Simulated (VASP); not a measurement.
Cost and result of VASP (PAW) for the bulk modulus of BaF2 (fluorite). Static lattice, third-order Birch-Murnaghan fit over five volumes. The cost counts the five points of the equation of state, all on the same mesh and cut-off. With PBE it took about 80 core-seconds. The timings are rough (shared machines, no repeats); factors under 2 mean little.

Measured: 57.0 GPa (as given by On the Morphology of Group II Metal Fluoride Nanocrystals at Finite Temperature and Partial Pressure of HF, PMC6154342). A measured crystal is softened by zero-point and thermal motion, which the static values leave out, so differences of a few per cent don't rank the functionals.

| level | k-mesh | cut-off (eV) | bulk modulus (GPa) | error (%) | cost over PBE |
|---|---|---|---|---|---|
| LDA | 6×6×6 | 520 | 70.6 | +23.8 | within a factor of 2 |
| PBEsol | 6×6×6 | 520 | 60.6 | +6.3 | within a factor of 2 |
| PBE | 6×6×6 | 520 | 53.2 | -6.7 | reference |
| r2SCAN | 6×6×6 | 520 | 60.1 | +5.5 | about 5 times |
| SCAN | 6×6×6 | 520 | 61.0 | +7.1 | about 6 times |
| r2SCAN+rVV10 | 6×6×6 | 520 | 62.8 | +10.2 | about 7 times |

Within 10 % of the measurement lie PBEsol, PBE, r2SCAN, SCAN; PBEsol, PBE stand at the low end of their costs, within a factor of 2 against PBE.

The compound is BaF2 in the fluorite structure.
